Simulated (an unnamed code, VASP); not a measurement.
## ZnS: VASP beside the unnamed code

Aim: how closely do two programs agree when they are given the same cell, functional and k mesh? The cell is taken from a series of runs on this material, whose earlier steps may have relaxed, scaled, displaced or heated it; both programs get it as it stands.

Program: the unnamed code. Level of theory: plane waves, with VASP 6.6.1 beside it; PBEsol. Results are calculated unless marked as measured.

### 1. Set-up

The structure is cubic, space group F-43m (No. 216). The conventional cell has a = 5.354 Å, b = 5.354 Å, c = 5.354 Å, α = 90.00°, β = 90.00°, γ = 90.00°. Nearest to Zn lie 4 S at 2.32 Å. Nearest to S lie 4 Zn at 2.32 Å. Farther neighbours and most contacts between anions are not listed.

Structure file:

```cif
data_structure
_symmetry_space_group_name_H-M 'P 1'
_symmetry_Int_Tables_number 1
_cell_length_a 3.7860
_cell_length_b 3.7860
_cell_length_c 3.7860
_cell_angle_alpha 60.000
_cell_angle_beta 60.000
_cell_angle_gamma 60.000
_cell_volume 38.37
loop_
_atom_site_label
_atom_site_type_symbol
_atom_site_fract_x
_atom_site_fract_y
_atom_site_fract_z
_atom_site_occupancy
Zn1 Zn 0.25000 0.25000 0.25000 1
S2 S 0.00000 0.00000 0.00000 1
```

### 2. VASP: relaxation of cell and atoms, PBEsol

The relaxed volume is the usual yardstick between codes: in a stiff, nearly cubic crystal its relative difference is about their pressure difference at one cell divided by the bulk modulus.

Lines of VASP's logs that name or quote its potential files are left out.

Input file INCAR:

```
SYSTEM = ZnS
PREC = Accurate
ENCUT = 500
EDIFF = 1E-07
NELM = 120
ISMEAR = 0
SIGMA = 0.01
LREAL = .FALSE.
ALGO = Normal
GGA = PS
NBANDS = 15
LORBIT = 11
LWAVE = .FALSE.
LCHARG = .FALSE.
ISIF = 3
IBRION = 2
NSW = 80
EDIFFG = -0.005
LASPH = .TRUE.
GGA_COMPAT = .FALSE.
NELMIN = 4
EFERMI = MIDGAP
KPAR = 2
```

Input file POSCAR:

```
ZnS
1.0
    0.0000000000      2.6771150000      2.6771150000
    2.6771150000      0.0000000000      2.6771150000
    2.6771150000      2.6771150000      0.0000000000
Zn S
1 1
Direct
    0.2499999066      0.2499999066      0.2499999066
    0.9999999066      0.9999999066      0.9999999066
```

Input file KPOINTS:

```
Automatic mesh
0
Gamma
8 8 8
0 0 0
```

Potentials, in the order of the species: Zn and S (PBE family, release 64).

Launch:

```bash
$ mpirun -np 2 vasp_std
```

Numbers of over 12 decimals in the logs are rounded to 6 here.

Output:

```text
[banner, memory and clock lines left out]
running    2 mpi-ranks, on    1 nodes
 distrk:  each k-point on    1 cores,    2 groups
 distr:  one band on    1 cores,    1 groups

 POSCAR found type information on POSCAR ZnS
 POSCAR found :  2 types and       2 ions
|                                                                             |
|               ----> ADVICE to this user running VASP <----                  |
|                                                                             |
|     You enforced a specific xc type in the INCAR file but a different       |
|     [... a line on the potential file left out ...]
|     I HOPE YOU KNOW WHAT YOU ARE DOING!                                     |
|                                                                             |

 LDA part: xc-table for (Slater+PW92), standard interpolation
 POSCAR, INCAR and KPOINTS ok, starting setup
 FFT: planning ... GRIDC
 FFT: planning ... GRID_SOFT
 FFT: planning ... GRID
 WAVECAR not read
 entering main loop
       N       E                     dE             d eps       ncg     rms          rms(c)
DAV:   1     0.801976278552E+02    0.80198E+02   -0.83537E+03   870   0.138E+03
DAV:   2    -0.270189808483E+01   -0.82900E+02   -0.77859E+02   968   0.261E+02
DAV:   3    -0.793765684595E+01   -0.52358E+01   -0.52048E+01  1080   0.638E+01
DAV:   4    -0.799605238386E+01   -0.58396E-01   -0.58381E-01  1045   0.685E+00
DAV:   5    -0.799670827126E+01   -0.65589E-03   -0.65586E-03  1080   0.722E-01    0.702E+00
DAV:   6    -0.761122399396E+01    0.38548E+00   -0.84896E-01  1244   0.350E+01    0.546E+00
DAV:   7    -0.759171017004E+01    0.19514E-01   -0.25984E-01   982   0.529E+00    0.266E+00
DAV:   8    -0.758842988312E+01    0.32803E-02   -0.53622E-03  1172   0.953E-01    0.645E-01
DAV:   9    -0.758822915627E+01    0.20073E-03   -0.99780E-04  1038   0.289E-01    0.909E-02
DAV:  10    -0.758831090288E+01   -0.81747E-04   -0.15926E-04  1039   0.994E-02    0.278E-02
DAV:  11    -0.758830371752E+01    0.71854E-05   -0.25629E-05  1031   0.424E-02    0.607E-03
DAV:  12    -0.758830398711E+01   -0.26959E-06   -0.32619E-06  1038   0.166E-02    0.369E-03
DAV:  13    -0.758830398748E+01   -0.37016E-09   -0.21013E-07   953   0.352E-03
   1 F= -.75883040E+01 E0= -.75883040E+01  d E =-.758830E+01
 curvature:   0.00 expect dE= 0.000E+00 dE for cont linesearch  0.000E+00
 trial: gam= 0.00000 g(F)=  0.312E-40 g(S)=  0.371E-03 ort = 0.000E+00 (trialstep = 0.100E+01)
 search vector abs. value=  0.371E-03
 bond charge predicted
       N       E                     dE             d eps       ncg     rms          rms(c)
DAV:   1    -0.759357381975E+01   -0.52698E-02   -0.58054E-02  1059   0.538E+00    0.518E-01
DAV:   2    -0.758907893749E+01    0.44949E-02   -0.13554E-02  1073   0.344E+00    0.198E-01
DAV:   3    -0.758855897720E+01    0.51996E-03   -0.54623E-04  1062   0.241E-01    0.905E-02
DAV:   4    -0.758842855977E+01    0.13042E-03   -0.71190E-05  1129   0.143E-01    0.442E-02
DAV:   5    -0.758840596487E+01    0.22595E-04   -0.19165E-05  1317   0.763E-02    0.816E-03
DAV:   6    -0.758840557721E+01    0.38767E-06   -0.50022E-06   954   0.215E-02    0.400E-03
DAV:   7    -0.758840582859E+01   -0.25139E-06   -0.16922E-07   834   0.568E-03    0.986E-04
DAV:   8    -0.758840580241E+01    0.26182E-07   -0.91786E-08   505   0.395E-03
   2 F= -.75884058E+01 E0= -.75884058E+01  d E =-.101815E-03
 trial-energy change:   -0.000102  1 .order   -0.000115   -0.000371    0.000141
 step:   0.6917(harm=  0.7248)  dis= 0.00000  next Energy=    -7.588428 (dE=-0.124E-03)
 bond charge predicted
       N       E                     dE             d eps       ncg     rms          rms(c)
DAV:   1    -0.758892069955E+01   -0.51487E-03   -0.55097E-03  1066   0.165E+00    0.160E-01
DAV:   2    -0.758849082927E+01    0.42987E-03   -0.13203E-03  1080   0.111E+00    0.611E-02
DAV:   3    -0.758844226850E+01    0.48561E-04   -0.52912E-05  1084   0.842E-02    0.278E-02
DAV:   4    -0.758843056201E+01    0.11706E-04   -0.77146E-06  1157   0.469E-02    0.139E-02
DAV:   5    -0.758842900130E+01    0.15607E-05   -0.18345E-06  1318   0.236E-02    0.274E-03
DAV:   6    -0.758842898609E+01    0.15214E-07   -0.47200E-07   835   0.665E-03
   3 F= -.75884290E+01 E0= -.75884290E+01  d E =-.124999E-03
 curvature:  -0.36 expect dE=-0.112E-08 dE for cont linesearch -0.112E-08
 trial: gam= 0.00000 g(F)=  0.817E-41 g(S)=  0.313E-08 ort =-0.108E-05 (trialstep = 0.938E+00)
 search vector abs. value=  0.323E-08
 reached required accuracy - stopping structural energy minimisation
```

From OUTCAR (step 2):

```text
ion  position               nearest neighbor table
   1  0.250  0.250  0.250-   2 2.32   2 2.32   2 2.32   2 2.32
   2  1.000  1.000  1.000-   1 2.32   1 2.32   1 2.32   1 2.32

  LATTYP: Found a face centered cubic cell.
 ALAT       =     5.3542300000

 Subroutine GETGRP returns: Found 24 space group operations
 (whereof 24 operations were pure point group operations)

The static configuration has the point symmetry T_d .

 Found     29 irreducible k-points:

   k-points           NKPTS =     29   k-points in BZ     NKDIM =     29   number of bands    NBANDS=     15

   dimension x,y,z NGX =    28 NGY =   28 NGZ =   28
   dimension x,y,z NGXF=    56 NGYF=   56 NGZF=   56

   ENCUT  =  500.0 eV  36.75 Ry    6.06 a.u.   6.90  6.90  6.90*2*pi/ulx,y,z

   NELECT =      18.0000    total number of electrons

 k-points in reciprocal lattice and weights: Automatic mesh
   0.00000000  0.00000000  0.00000000       0.002
   0.12500000  0.00000000  0.00000000       0.016
   0.25000000  0.00000000  0.00000000       0.016
   0.37500000  0.00000000  0.00000000       0.016
   0.50000000  0.00000000  0.00000000       0.008
   0.12500000  0.12500000  0.00000000       0.012
   0.25000000  0.12500000  0.00000000       0.047
   0.37500000  0.12500000  0.00000000       0.047
   0.50000000  0.12500000  0.00000000       0.047
[...]
-0.37500000  0.50000000  0.12500000       0.023
  -0.25000000  0.50000000  0.25000000       0.012

 average (electrostatic) potential at core
       1 -35.9159       2 -88.5180

 E-fermi :   3.2837

 k-point     1 :       0.0000    0.0000    0.0000
  band No.  band energies     occupation
    ...
      5      -3.7019      2.00000
      6      -3.7019      2.00000
      7       2.2424      2.00000
      8       2.2424      2.00000
      9       2.2424      2.00000
     10       4.3250      0.00000
     11       8.5324      0.00000
     12       8.5324      0.00000
     13       8.5324      0.00000
     14      14.0065      0.00000
    ...

 k-point     2 :       0.1250    0.0000    0.0000
  band No.  band energies     occupation
    ...
      5      -3.7038      2.00000
      6      -3.7038      2.00000
      7       1.0829      2.00000
      8       2.0858      2.00000
      9       2.0858      2.00000
     10       5.1626      0.00000
     11       8.4440      0.00000
     12       8.7969      0.00000
     13       8.7969      0.00000
     14      13.3679      0.00000
    ...

 k-point     3 :       0.2500    0.0000    0.0000
  band No.  band energies     occupation
    ...
      5      -3.7006      2.00000
      6      -3.7006      2.00000
      7      -0.6921      2.00000
      8       1.7470      2.00000
      9       1.7470      2.00000
     10       5.6756      0.00000
     11       9.1242      0.00000
     12       9.1754      0.00000
     13       9.1754      0.00000
     14      13.1575      0.00000
    ...

  Total       -0.0002081     -0.0002081     -0.0002081      0.0000000      0.0000000      0.0000000
  in kB       -0.0086570     -0.0086570     -0.0086570      0.0000000      0.0000000      0.0000000
  external PRESSURE =      -0.0086570 kB  Pullay stress =       0.0000000 kB

  energy-cutoff  :      500.00
  volume of cell :       38.51
      direct lattice vectors                 reciprocal lattice vectors
    -0.000000000  2.680313073  2.680313073    -0.186545372  0.186545372  0.186545372
     2.680313073  0.000000000  2.680313073     0.186545372 -0.186545372  0.186545372
     2.680313073  2.680313073 -0.000000000     0.186545372  0.186545372 -0.186545372

 POSITION                                       TOTAL-FORCE (eV/Angst)
 -----------------------------------------------------------------------------------
      1.34016      1.34016      1.34016         0.000000     -0.000000     -0.000000
      5.36063      5.36063      5.36063        -0.000000      0.000000      0.000000
 -----------------------------------------------------------------------------------
    total drift:                                0.000328      0.000328      0.000328

  FREE ENERGIE OF THE ION-ELECTRON SYSTEM (eV)
  ---------------------------------------------------
  free  energy   TOTEN  =        -7.5884289861 eV

  energy  without entropy=       -7.5884289861  energy(sigma->0) =       -7.58842899

 reached required accuracy - stopping structural energy minimisation

 total charge
# of ion       s       p       d       tot
------------------------------------------
    1        0.532   0.503   9.801  10.836
    2        1.308   2.422   0.000   3.730
--------------------------------------------------
tot          1.840   2.925   9.801  14.566

[... 3 further parts left out ...]
```

The run keeps the 24 symmetry operations of its start, so it cannot find a distortion of lower symmetry.

### 3. The unnamed code: relaxation of cell and atoms, PBEsol

Unnamed-code runs on norm-conserving files, of PseudoDojo where its log says so.

The same cell, functional and mesh now go to the unnamed code, which takes its cutoff from its data sets.

Input file input.yaml:

```yaml
crystal:
  lattice:
    - [0.0, 2.6771148037, 2.6771148037]
    - [2.6771148037, 0.0, 2.6771148037]
    - [2.6771148037, 2.6771148037, 0.0]
  atoms:
    - { symbol: Zn, position: [0.25, 0.25, 0.25] }
    - { symbol: S, position: [0.0, 0.0, 0.0] }
kpoints:
  mp_grid: { grid: [8, 8, 8] }
hamiltonian:
  xc: pbesol
  pseudopotentials: { kind: nc, accuracy: standard }
scf:
  occupations: { method: fixed }
output:
  forces: true
  stress: true
  eigenvalues: true
relax:
  adjacent_minimum: "off"
  f_tol: 0.001
  max_steps: 60
  cell: { stress_tol: 0.01 }
```

Launch:

```bash
$ dft run input.yaml --threads 4 --pin off --max-ram 7168MiB --backend cpu --events-out ev --progress --plain --runs-dir out
```

Output:

```text
Engine: dft, x86_64-unknown-linux-gnu
Pseudopotentials: kind: nc
Pseudopotential: Zn, nc, valence charge 20, recommended cutoff 1142.878222 eV (normal), Zn.nc.paw (PseudoDojo's, or run here from an input of PseudoDojo's; its table is named by hamiltonian.pseudopotentials.accuracy)
Pseudopotential: S, nc, valence charge 6, recommended cutoff 707.496042 eV (normal), S.nc.paw (PseudoDojo's, or run here from an input of PseudoDojo's; its table is named by hamiltonian.pseudopotentials.accuracy)
Functional definition: PBEsol
  exchange = pbesol_x
  correlation = pbesol_c
Crystal: 2 atoms, lattice volume = 38.373 Å³
Basis set: ecut = 1142.878222 eV, 3383 PW (Γ), exchange–correlation on 90×90×90 points (8 copies of the dense FFT grid, shifted against one another)
Bands: 17, of which v1, the nominal top of the filled ones, is band 13 counted from 1 (12 counted from 0)
Symmetry: 24 space group operations
Space group: F-43m (ITA 216), of the structure as read, at distance tolerance 3.4e-5 Å
k-points: 29 of 512 (time reversal used)
Non-local potential: Zn, projectors of the file, l = 0: 2, l = 1: 2, l = 2: 2
Non-local potential: S, projectors of the file, l = 0: 2, l = 1: 2, l = 2: 2
Initial density: superposition of atomic densities (chi_scale 0.1, normalization cell, long waves kept (reshape's long-wave potential 0.00 eV rms))
Initial wavefunctions: pseudopotential atomic-orbital guess
Functional: x = pbesol(κ = 0.804, μ = 0.123457), c = pbesol(β = 0.046)
SCF iter   1: F=—  HF=-5986.449596 eV  |F-HF|=—  |Δ(HF+E_count)|=         —  Δρ=4.75e-2  dr2=4.18e-1  ethr=3.10e-3  ⟨swp⟩=5.2  Hψ=2287  notcnv=0  defer=47
preconditioner: auto → none  [insulator: Δε(μ)=2.233 eV  Ē_g=12.688 eV  n_scr=14 (ndim 8)  ℏωp=25.4 eV  f_vac=0.027  ε∞_Penn≈5.0]
SCF iter   2: F=—  HF=-5986.344750 eV  |F-HF|=—  |Δ(HF+E_count)|=   1.05e-1  Δρ=1.59e-2  dr2=4.81e-2  ethr=1.61e-3  ⟨swp⟩=2.0  Hψ=1022  notcnv=0  defer=52
SCF iter   3: F=—  HF=-5986.335906 eV  |F-HF|=—  |Δ(HF+E_count)|=   8.84e-3  Δρ=7.81e-3  dr2=9.79e-3  ethr=1.85e-4  ⟨swp⟩=2.6  Hψ=927  notcnv=0  defer=55
SCF iter   4: F=—  HF=-5986.334468 eV  |F-HF|=—  |Δ(HF+E_count)|=   1.44e-3  Δρ=1.05e-3  dr2=3.25e-4  ethr=3.76e-5  ⟨swp⟩=3.2  Hψ=1031  notcnv=0  defer=56
SCF iter   5: F=—  HF=-5986.334415 eV  |F-HF|=—  |Δ(HF+E_count)|=   5.26e-5  Δρ=2.57e-4  dr2=7.85e-6  ethr=1.25e-6  ⟨swp⟩=2.5  Hψ=710  notcnv=0  defer=54
SCF iter   6: F=—  HF=-5986.334542 eV  |F-HF|=—  |Δ(HF+E_count)|=   1.27e-4  Δρ=2.57e-5  dr2=1.17e-7  ethr=3.02e-8  ⟨swp⟩=2.4  Hψ=728  notcnv=0  defer=52
SCF iter   7: F=-5986.334542 eV  HF=-5986.334542 eV  |F-HF|=1.12e-9  |Δ(HF+E_count)|=   4.20e-8  Δρ=3.39e-6  dr2=1.22e-9  ethr=3.85e-10  ⟨swp⟩=7.5  Hψ=2767  notcnv=0
SCF 1 converged in 7 iterations: F = -5986.334542 eV  dr2 = 1.22e-9
relax step   1: F+E_penalty+E_count = -5986.33454155 eV  Δ(F+E_penalty+E_count) = +0.000e0 eV  max|allowed force component| = 3.331e-16 eV/Å  Δτ_max = 0.0000 Å  P = +0.040 GPa  Ω = 38.373 Å³  (7 SCF iters, dr2 threshold 1.00e-7 eV, accepted)
[...]
relax step   2: F+E_penalty+E_count = -5986.33454329 eV  Δ(F+E_penalty+E_count) = -1.737e-6 eV  max|allowed force component| = 1.527e-16 eV/Å  Δτ_max = 0.0000 Å  P = +0.017 GPa  Ω = 38.384 Å³  energy of the carried Pulay correction = -2.278e-7 eV  (3 SCF iters, dr2 threshold 3.99e-9 eV, accepted)
[...]
relax step   3: F+E_penalty+E_count = -5986.33454357 eV  Δ(F+E_penalty+E_count) = -2.797e-7 eV  max|allowed force component| = 1.804e-16 eV/Å  Δτ_max = 0.0000 Å  P = -0.000 GPa  Ω = 38.393 Å³  energy of the carried Pulay correction = -4.037e-7 eV  (4 SCF iters, dr2 threshold 7.58e-10 eV, accepted)
[...]
relax step   4: F+E_penalty+E_count = -5986.33454381 eV  Δ(F+E_penalty+E_count) = -2.395e-7 eV  max|allowed force component| = 1.897e-16 eV/Å  Δτ_max = 0.0000 Å  P = -0.000 GPa  Ω = 38.393 Å³  stress off target by 8.11e-5 GPa  SCF on the basis re-selected at this cell (its energy is not comparable with the rows above)  (7 SCF iters)
basis re-selected at this cell: Δ(F+E_penalty+E_count) = -2.395e-7 eV, ΔP = +0.000 GPa vs the last step (what re-selecting the basis moved, of the pressure what is left beyond the Pulay correction that the steps carried, after the strain that the cell walked since its last selection, with what the two solves' SCF thresholds leave and, on support functions, any second-order correction that the steps lacked; it is no m [...]
SCF converged after 7 iterations
Free energy (F): -5986.334544 eV
Harris-Foulkes:  -5986.334544 eV  (|F-HF|=1.82e-12)
Internal energy: -5986.334544 eV  (E = F + TS)
E sigma→0 (E₀):  -5986.334544 eV
Fermi energy:    7.607582 eV
--- Per-component energies (eV) ---
  E_band       = -626.726900
  E_kinetic    = 2617.990507
  E_local      = -6190.898907  (includes V_loc(G=0)·N_el)
  E_nonlocal   = -1265.075880
  E_hartree    = 2489.733182
  E_xc         = -691.723336
  E_vxc        = -768.209029  (∫ρ·V_xc dr)
  E_ewald      = -2946.360109
  E_smearing   = -0.000000  (= −TS)
  E_closure    = -0.000000  (closes the sum)
  Σ components = -5986.334544   (vs F -5986.334544, Δ=0.00e0)
--- Forces (eV/Å), atoms counted from 1 ---
  atom   1  Zn     0.00000000     0.00000000     0.00000000
  atom   2  S      0.00000000    -0.00000000    -0.00000000
  max |Σ_I F_I| component: 7.86e-17 eV/Å
--- Stress (GPa, compression-positive) ---
       -0.000081       0.000000       0.000000
       -0.000000      -0.000081       0.000000
        0.000000       0.000000      -0.000081
  P = ⅓ Tr σ = -0.0001 GPa (-0.001 kbar)
--- Band table (eV; the first three rows and the last of 29) ---
  k-point 0: bands = [... 9 lower, 1.6596, 7.6076, 7.6076, 7.6076, 9.6994, 13.8664, 13.8664, 13.8664]
  k-point 1: bands = [... 9 lower, 1.6577, 6.4488, 7.4507, 7.4507, 10.5356, 13.7826, 14.1300, 14.1300]
  k-point 2: bands = [... 9 lower, 1.6610, 4.6715, 7.1109, 7.1109, 11.0450, 14.4716, 14.5071, 14.5071]
  k-point 28: bands = [... 9 lower, 2.0921, 2.8433, 4.6760, 4.7474, 13.1548, 13.7052, 15.3977, 15.6370]
--- Relaxed structure (3 steps of the walk, 3 accepted, 1 SCFs on fresh bases) ---
  F+E_penalty+E_count = -5986.33454381 eV   max|allowed force component| = 1.897e-16 eV/Å   (the final SCF, on the basis selected at the relaxed cell)
  cell:  # Å, volume = 38.3929 Å³
    - [0, 2.677567, 2.677567]
    - [2.677567, 0, 2.677567]
    - [2.677567, 2.677567, 0]
  atoms:
    - { symbol: Zn, position: [0.25, 0.25, 0.25] }
    - { symbol: S, position: [0, 0, 0] }
```

Elapsed: 6.9 s, on 4 threads of Intel Xeon Platinum 8488C (Sapphire Rapids), shared host; peak memory 0.53 GiB.

Reading the cycles: dr2 is the Hartree energy of the density residual (eV), the measure of convergence; HF is the Harris–Foulkes estimate of the energy, which meets the free energy F at convergence.

### 4. Comparison

Known differences besides the potentials themselves: fixed occupations in the unnamed code, narrow Gaussian smearing in VASP; the data sets hold 26 valence electrons in the unnamed code (on norm-conserving files, of PseudoDojo where its log says so) and 18 in VASP; the cutoff is 1142.88 eV in the unnamed code and 500 eV in VASP; the unnamed code adds a Pulay correction to the stress that steers its cell, VASP none. Total energies have different zeros and are not compared.

Both answers:

| quantity | unnamed code | VASP | difference |
| --- | --- | --- | --- |
| volume (Å³) | 38.39 | 38.51 | -0.31 % |
| edge a after relaxation, in the typed setting (Å) | 3.787 | 3.791 | -0.10 % |

(Continued in part 2 of 2.)

[Lines on the potential files, build, host, timing and source positions are cut from VASP's logs without a mark.]

[Logs are printed without paths, hosts, clocks, repeated set-up lines and the standing remarks that a program may print on its own settings, such as how far it seeks lower states.]

[Hosts, paths, dates, database ids (printed as entryN), source tags and the programs' standing remarks are cut or masked in the printed files.]

[VASP runs that did not converge can be left out without a line of their own.]
